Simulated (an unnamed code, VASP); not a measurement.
# ZrTiO4: VASP beside the unnamed code, part 2 of 2

Aim: how closely do two programs agree when they are given the same cell, functional and k mesh? The cell is taken from a series of runs on this material, whose earlier steps may have relaxed, scaled, displaced or heated it; both programs get it as it stands.

VASP 6.6.1 and the unnamed code.

So far: Starting point; VASP: dielectric response, LDA.

### Step 3. The unnamed code: dielectric response, LDA

Level of this step: the unnamed code beside VASP: Kohn-Sham DFT, plane waves, LDA (unnamed code).

The unnamed code runs on its PAW soft_1 files.

The same cell, functional (in two slightly different forms) and mesh now go to the unnamed code, which takes its cutoff from its data sets.

File input.yaml:

```yaml
crystal:
  lattice:
    - [4.74274337, 0.0, 0.0]
    - [0.0, 5.10380047, 0.0]
    - [0.0, 0.0, 5.65073233]
  atoms:
    - { symbol: Zr, position: [0.0, 0.5, 0.42203222] }
    - { symbol: Zr, position: [0.5, 0.0, 0.57796778] }
    - { symbol: Ti, position: [0.0, 0.0, 0.07107427] }
    - { symbol: Ti, position: [0.5, 0.5, 0.92892573] }
    - { symbol: O, position: [0.73671485, 0.17688986, 0.87517424] }
    - { symbol: O, position: [0.76328515, 0.67688986, 0.12482576] }
    - { symbol: O, position: [0.23671485, 0.32311014, 0.12482576] }
    - { symbol: O, position: [0.26328515, 0.82311014, 0.87517424] }
    - { symbol: O, position: [0.28320287, 0.33981253, 0.64871139] }
    - { symbol: O, position: [0.21679713, 0.83981253, 0.35128861] }
    - { symbol: O, position: [0.78320287, 0.16018747, 0.35128861] }
    - { symbol: O, position: [0.71679713, 0.66018747, 0.64871139] }
kpoints:
  mp_grid: { grid: [4, 4, 4] }
hamiltonian:
  xc: lda
  pseudopotentials: { kind: paw, paw: { folder: soft_1 }, xc_functional: pbe }
scf:
  occupations: { method: fixed }
dielectric: {}
```

Started as:

```bash
$ dft run input.yaml --threads 3 --pin off --max-ram 92160MiB --backend cuda --events-out ev --progress --plain --runs-dir out --devices 1 --max-vram 13GiB
```

Numbers of over 12 decimals in the logs are rounded to 6 here.

The log of the run:

```text
GPUs: using 1 of 1 available (devices: 1).
Engine: dft, x86_64-unknown-linux-gnu
Pseudopotentials: kind: paw
Pseudopotential: Zr, paw, valence charge 12, recommended cutoff 420 eV (normal), soft_1/Zr.paw
Pseudopotential: Ti, paw, valence charge 12, recommended cutoff 420 eV (normal), soft_1/Ti.paw
Pseudopotential: O, paw, valence charge 6, recommended cutoff 420 eV (normal), soft_1/O.paw
Functional definition: SPW92
  exchange = slater_x
  correlation = pw_c
device memory: the entry about to start is reckoned to put 2.7 GiB on a device that reports 17.1 GiB free (of which the cap on the GPU budget leaves the run 13.0 GiB)
GPU FFT provider: cuFFT
GPU libraries: cuBLAS 13.8.2, cuFFT 12.4.0, cuSOLVER 12.3.4
Crystal: 12 atoms, lattice volume = 136.782 Å³
Basis set: ecut = 420 eV, 2673 PW (Γ), exchange–correlation on 64×72×80 points (8 copies of the dense FFT grid, shifted against one another)
Bands: 60, of which v1, the nominal top of the filled ones, is band 48 counted from 1 (47 counted from 0)
Symmetry: 4 space group operations
k-points: 36 of 64 (irreducible under 1 space group operation, time reversal used)
Non-local potential: Zr, projectors of the file, l = 0: 3, l = 1: 2, l = 2: 2, l = 3: 1
Non-local potential: Ti, projectors of the file, l = 0: 3, l = 1: 2, l = 2: 3, l = 3: 1
Non-local potential: O, projectors of the file, l = 0: 2, l = 1: 2, l = 2: 1
PAW form: soft (Blöchl's): semilocal exchange-correlation on the pseudo side does not see the compensation charge
PAW frozen core: Zr, regenerated for the run's functional, and the local potential with it (the file was generated under x = pbe(κ = 0.804, μ = 0.219515), c = pbe(β = 0.066725))
PAW frozen core: Ti, regenerated for the run's functional, and the local potential with it (the file was generated under x = pbe(κ = 0.804, μ = 0.219515), c = pbe(β = 0.066725))
PAW frozen core: O, regenerated for the run's functional, and the local potential with it (the file was generated under x = pbe(κ = 0.804, μ = 0.219515), c = pbe(β = 0.066725))
PAW one-centre angular grid: Zr, 590 points (default); XC on 64 Gauss nodes
PAW one-centre angular grid: Ti, 590 points (default); XC on 64 Gauss nodes
PAW one-centre angular grid: O, 110 points (default); XC on 64 Gauss nodes
Initial density: superposition of atomic densities (chi_scale 0.1, normalization cell, long waves kept (reshape's long-wave potential 0.06 eV rms))
Initial wavefunctions: pseudopotential atomic-orbital guess
GPU buffer pool allocated for 46080 grid points (all kernels)
GPU transforms: local potential and band sums: pruned to the plane-wave sphere, on 32×36×40
Functional: x = slater, c = lda
SCF iter   1: F=—  HF=-17517.800185 eV  |F-HF|=—  |Δ(HF+E_count)|=         —  Δρ=5.66e-2  dr2=4.51e0  ethr=3.10e-3  ⟨swp⟩=3.1  Hψ=6396  notcnv=0  defer=170
preconditioner: auto → Resta (q_TF=auto, 2.572 Å⁻¹)  ε∞=5.2  [insulator: Δε(μ)=2.920 eV  Ē_g=13.427 eV  n_scr=34 (ndim 8)  ℏωp=27.7 eV  f_vac=0.000  ε∞_Penn≈5.2]
SCF iter   2: F=—  HF=-17517.181721 eV  |F-HF|=—  |Δ(HF+E_count)|=   6.18e-1  Δρ=3.26e-2  dr2=1.16e0  ethr=3.10e-3  ⟨swp⟩=2.4  Hψ=3724  notcnv=0  defer=215
SCF iter   3: F=—  HF=-17517.017833 eV  |F-HF|=—  |Δ(HF+E_count)|=   1.64e-1  Δρ=1.97e-2  dr2=6.11e-1  ethr=1.20e-3  ⟨swp⟩=2.0  Hψ=3044  notcnv=0  defer=217
SCF iter   4: F=—  HF=-17516.911790 eV  |F-HF|=—  |Δ(HF+E_count)|=   1.06e-1  Δρ=6.73e-3  dr2=6.32e-2  ethr=6.36e-4  ⟨swp⟩=2.0  Hψ=3305  notcnv=0  defer=277
SCF iter   5: F=—  HF=-17516.904234 eV  |F-HF|=—  |Δ(HF+E_count)|=   7.56e-3  Δρ=2.62e-3  dr2=7.68e-3  ethr=6.58e-5  ⟨swp⟩=2.2  Hψ=3066  notcnv=0  defer=360
SCF iter   6: F=—  HF=-17516.904241 eV  |F-HF|=—  |Δ(HF+E_count)|=   7.82e-6  Δρ=6.14e-4  dr2=5.82e-4  ethr=8.00e-6  ⟨swp⟩=2.5  Hψ=3263  notcnv=0  defer=360
SCF iter   7: F=—  HF=-17516.904370 eV  |F-HF|=—  |Δ(HF+E_count)|=   1.29e-4  Δρ=1.92e-4  dr2=5.56e-5  ethr=6.06e-7  ⟨swp⟩=2.0  Hψ=2802  notcnv=0  defer=360
SCF iter   8: F=—  HF=-17516.904057 eV  |F-HF|=—  |Δ(HF+E_count)|=   3.13e-4  Δρ=3.70e-5  dr2=1.78e-6  ethr=5.79e-8  ⟨swp⟩=2.0  Hψ=2705  notcnv=0  defer=206
SCF iter   9: F=—  HF=-17516.904561 eV  |F-HF|=—  |Δ(HF+E_count)|=   5.05e-4  Δρ=8.33e-6  dr2=9.68e-8  ethr=1.85e-9  ⟨swp⟩=2.3  Hψ=3184  notcnv=0  defer=206
SCF iter  10: F=—  HF=-17516.904561 eV  |F-HF|=—  |Δ(HF+E_count)|=   5.58e-9  Δρ=1.72e-6  dr2=3.17e-9  ethr=1.01e-10  ⟨swp⟩=2.0  Hψ=2837  notcnv=0  defer=206
SCF iter  11: F=—  HF=-17516.904561 eV  |F-HF|=—  |Δ(HF+E_count)|=  1.31e-10  Δρ=6.59e-7  dr2=5.85e-10  ethr=3.30e-12  ⟨swp⟩=2.0  Hψ=3314  notcnv=0  defer=206
SCF iter  12: F=-17516.904561 eV  HF=-17516.904561 eV  |F-HF|=0.00e0  |Δ(HF+E_count)|=  8.37e-11  Δρ=9.55e-8  dr2=1.11e-11  ethr=1.00e-12  ⟨swp⟩=10.1  Hψ=8062  notcnv=0
SCF 1 converged in 12 iterations: F = -17516.904561 eV  dr2 = 1.11e-11
  greatest PAW one-centre occupation: 0.998 electrons in one spin orbital (limit 2), on the Ti atom at site 3 (counted from 0), in its partial waves of l = 0
the response reads at least the filled bands of the reference SCF and the lowest empty band at each k-point, and that SCF's band table does not vouch for those bands. The notice of the band table in this run's record says why
[...]
DFPT response loops at Γ: preconditioner auto → Resta (q_TF=auto, 2.572 Å⁻¹)  ε∞=4.7 (no band partly filled); β = 1.00, the filter's whole step (`scf.mixing.beta` (0.50) is not read by the response loops at its default; to damp them type it under 1.00, their step now; it binds the ground state too); Broyden in place of MSR1
── the response to a field inside a basis, on 4×4×4 k-points: an SCF that follows is theirs, and a resumed run solves both again ──
device memory: the entry about to start is reckoned to put 0.3 GiB on a device that reports 22.0 GiB free (of which the cap on the GPU budget leaves the run 12.9 GiB)
GPU FFT provider: cuFFT
GPU libraries: cuBLAS 13.8.2, cuFFT 12.4.0, cuSOLVER 12.3.4
Bands: 49, of which v1, the nominal top of the filled ones, is band 48 counted from 1 (47 counted from 0)
k-points: 8 of 64 (time reversal used)
Initial density: handed on by an earlier stage of this run
Initial wavefunctions: pseudopotential atomic-orbital guess (no wavefunctions were taken with the density)
GPU buffer pool allocated for 46080 grid points (all kernels)
GPU transforms: band sums: pruned to the plane-wave sphere, on 32×36×40
Eigensolver: Dense (8 Hₖ)
SCF iter   1: F=—  HF=-17516.794654 eV  |F-HF|=—  |Δ(HF+E_count)|=         —  Δρ=6.05e-4  dr2=1.27e-4  ethr=1.00e-1
preconditioner: auto → Resta (q_TF=auto, 2.572 Å⁻¹)  ε∞=6.6  [insulator: Δε(μ)=2.847 eV  Ē_g=11.647 eV  n_scr=34 (ndim 8)  ℏωp=27.7 eV  f_vac=0.015  ε∞_Penn≈6.6]
SCF iter   2: F=—  HF=-17516.794651 eV  |F-HF|=—  |Δ(HF+E_count)|=   2.52e-6  Δρ=2.87e-4  dr2=4.78e-5  ethr=1.32e-7
SCF iter   3: F=—  HF=-17516.794652 eV  |F-HF|=—  |Δ(HF+E_count)|=   8.18e-7  Δρ=1.56e-4  dr2=1.27e-5  ethr=4.97e-8
SCF iter   4: F=—  HF=-17516.794652 eV  |F-HF|=—  |Δ(HF+E_count)|=   8.34e-8  Δρ=4.33e-5  dr2=2.18e-6  ethr=1.32e-8
SCF iter   5: F=—  HF=-17516.794652 eV  |F-HF|=—  |Δ(HF+E_count)|=   3.20e-7  Δρ=1.36e-5  dr2=2.27e-7  ethr=2.28e-9
SCF iter   6: F=-17516.794652 eV  HF=-17516.794652 eV  |F-HF|=3.71e-9  |Δ(HF+E_count)|=   2.14e-8  Δρ=4.25e-6  dr2=2.41e-8  ethr=2.36e-10
SCF 1 converged in 6 iterations: F = -17516.794652 eV  dr2 = 2.41e-8
  greatest PAW one-centre occupation: 0.998 electrons in one spin orbital (limit 2), on the Ti atom at site 2 (counted from 0), in its partial waves of l = 0
device memory: the entry about to start is reckoned to put 0.1 GiB on a device that reports 18.0 GiB free (of which the cap on the GPU budget leaves the run 12.9 GiB)
device memory: the entry about to start is reckoned to put 1.9 GiB on a device that reports 17.9 GiB free (of which the cap on the GPU budget leaves the run 12.8 GiB)
DFPT response loops at Γ: preconditioner auto → Resta (q_TF=auto, 2.572 Å⁻¹)  ε∞=4.6 (no band partly filled); β = 1.00, the filter's whole step (`scf.mixing.beta` (0.50) is not read by the response loops at its default; to damp them type it under 1.00, their step now; it binds the ground state too); Broyden in place of MSR1
SCF converged after 12 iterations
Free energy (F): -17516.904561 eV
Harris-Foulkes:  -17516.904561 eV  (|F-HF|=0.00e0)
Internal energy: -17516.904561 eV  (E = F + TS)
E sigma→0 (E₀):  -17516.904561 eV
Fermi energy:    8.625358 eV
--- Per-component energies (eV) ---
  E_band       = -637.262568
  E_kinetic    = 2527.393224
  E_local      = -5803.992636  (includes V_loc(G=0)·N_el)
  E_nonlocal   = 707.940157
  E_hartree    = 2100.320612
  E_xc         = -1102.559877
  E_vxc        = -1381.668895  (∫ρ·V_xc dr)
  E_paw        = -8911.389542  (= ΣΔE_a)
  E_vpaw       = -887.581706  (= ΣTr[D̂ρ^β])
  E_aug_tail   = 0.006142  (compensation charges beyond the density's cutoff)
  E_ewald      = -7036.790716
  E_core_change = 2.168073  (= ΣΔE_core)
  E_smearing   = -0.000000  (= −TS)
  E_closure    = -0.000000  (closes the sum)
  Σ components = -17516.904561   (vs F -17516.904561, Δ=0.00e0)
--- Band table (eV; the first three rows and the last of 36) ---
  k-point 0: bands = [... 44 lower, 8.1685, 8.3061, 8.5737, 8.6254, 11.2992, 11.6146, 11.6784, 12.1844, ... 8 higher]
  k-point 1: bands = [... 44 lower, 7.9477, 8.1289, 8.5455, 8.5693, 11.3331, 11.6961, 11.7924, 12.2293, ... 8 higher]
  k-point 2: bands = [... 44 lower, 7.7154, 7.7757, 8.4794, 8.5725, 11.3752, 11.8185, 11.9630, 12.1297, ... 8 higher]
  k-point 35: bands = [... 44 lower, 7.8840, 7.8840, 7.9130, 7.9130, 11.7871, 11.7871, 11.8280, 11.8280, ... 8 higher]
--- Dielectric response (ions clamped): 3 representative field directions + reference, inside a basis on a mesh of 64 k-points (Σ response iterations 21) ---
  ε∞ (high-frequency dielectric tensor):
        6.621400    -0.000000     0.000000
       -0.000000     6.494768    -0.000000
        0.000000    -0.000000     5.834248
  Born effective charges Z* (e; rows j = field, columns β = displacement):
    site 0:
         5.75261   -0.60523   -0.00000
         0.17875    5.91266   -0.00000
        -0.00000   -0.00000    5.75418
    site 1:
         5.75261    0.60523    0.00000
        -0.17875    5.91266   -0.00000
         0.00000   -0.00000    5.75418
    site 2:
         6.65939   -0.20142    0.00000
        -0.49436    6.59668   -0.00000
        -0.00000   -0.00000    5.17200
    site 3:
         6.65939    0.20142    0.00000
         0.49436    6.59668   -0.00000
         0.00000   -0.00000    5.17200
    site 4:
        -3.30587    1.45029   -1.36715
         1.39517   -3.18560    0.18511
        -1.19740    0.16188   -2.56999
    site 5:
        -3.30587   -1.45029   -1.36715
        -1.39517   -3.18560   -0.18511
        -1.19740   -0.16188   -2.56999
    site 6:
        -3.30587   -1.45029    1.36715
        -1.39517   -3.18560    0.18511
         1.19740    0.16188   -2.56999
    site 7:
[...]
site 8:
[...]
site 9:
[...]
-0.87625   -3.06907    0.35050
        -1.23867    0.12372   -2.89310
    site 10:
        -2.90013   -1.01946    1.27729
        -0.87625   -3.06907   -0.35050
         1.23867   -0.12372   -2.89310
    site 11:
        -2.90013    1.01946    1.27729
         0.87625   -3.06907    0.35050
         1.23867    0.12372   -2.89310
  Z* charge neutrality: 4.288e-3 e pre-enforcement
  solved inside a basis spanned on kpoints, on 4×4×4 k-points, its susceptibility summed on 6×6×6: ε∞ is read to err by 2.6e-2, Z* by 3.4e-2 e (field_mesh: kpoints solves on kpoints); Z* is corrected for what the basis lacks
```

It took 73 s on 1 × NVIDIA H100 80GB HBM3 (shared by up to 6 runs) with 3 threads of AMD EPYC 7R13 (Zen 3), shared host; peak memory 2.4 GiB.

The column dr2 measures how far the density is from self-consistency, as an energy; F and HF (Harris–Foulkes) agree once it is small.

### Step 4. Side by side

Known differences besides the potentials themselves: the two LDA forms differ slightly; fixed occupations in the unnamed code, narrow Gaussian smearing in VASP; VASP's response is taken on the typed mesh, the unnamed code refines its own for the field response alone; the cutoff is 420 eV in the unnamed code and 520 eV in VASP; VASP's log shows a relativistic correction to its local exchange, the unnamed code's none. Total energies have different zeros and are not compared.

Compared:

```tsv
quantity	unnamed code	VASP	difference
ε∞ xx	6.62	6.66	-0.61 %
ε∞ yy	6.49	6.52	-0.41 %
ε∞ zz	5.83	5.86	-0.37 %
Born charge of Zr1 (mean of the diagonal) (e)	5.81	5.81	0.00
Born charge of Ti3 (mean of the diagonal) (e)	6.14	6.14	0.00
Born charge of O5 (mean of the diagonal) (e)	-3.02	-3.02	0.00
```

### Step 5. Summary of results

| Item | Value |
| --- | --- |
| difference in ε∞ xx (dielectric response, LDA) | -0.61 % |

**Reading.** The difference in ε∞ xx is -0.61 % (dielectric response, LDA), within the 5 % picked in this series as the mark of a large difference. How closely two codes agree says nothing of how well the functional describes the real material.

[Lines on the potential files, build, host, timing and source positions are cut from VASP's logs without a mark.]

[Logs are printed without paths, hosts, clocks, repeated set-up lines and the standing remarks that a program may print on its own settings, such as how far it seeks lower states.]

[Hosts, paths, dates, database ids (printed as entryN), source tags and the programs' standing remarks are cut or masked in the printed files.]

[VASP runs that did not converge can be left out without a line of their own.]
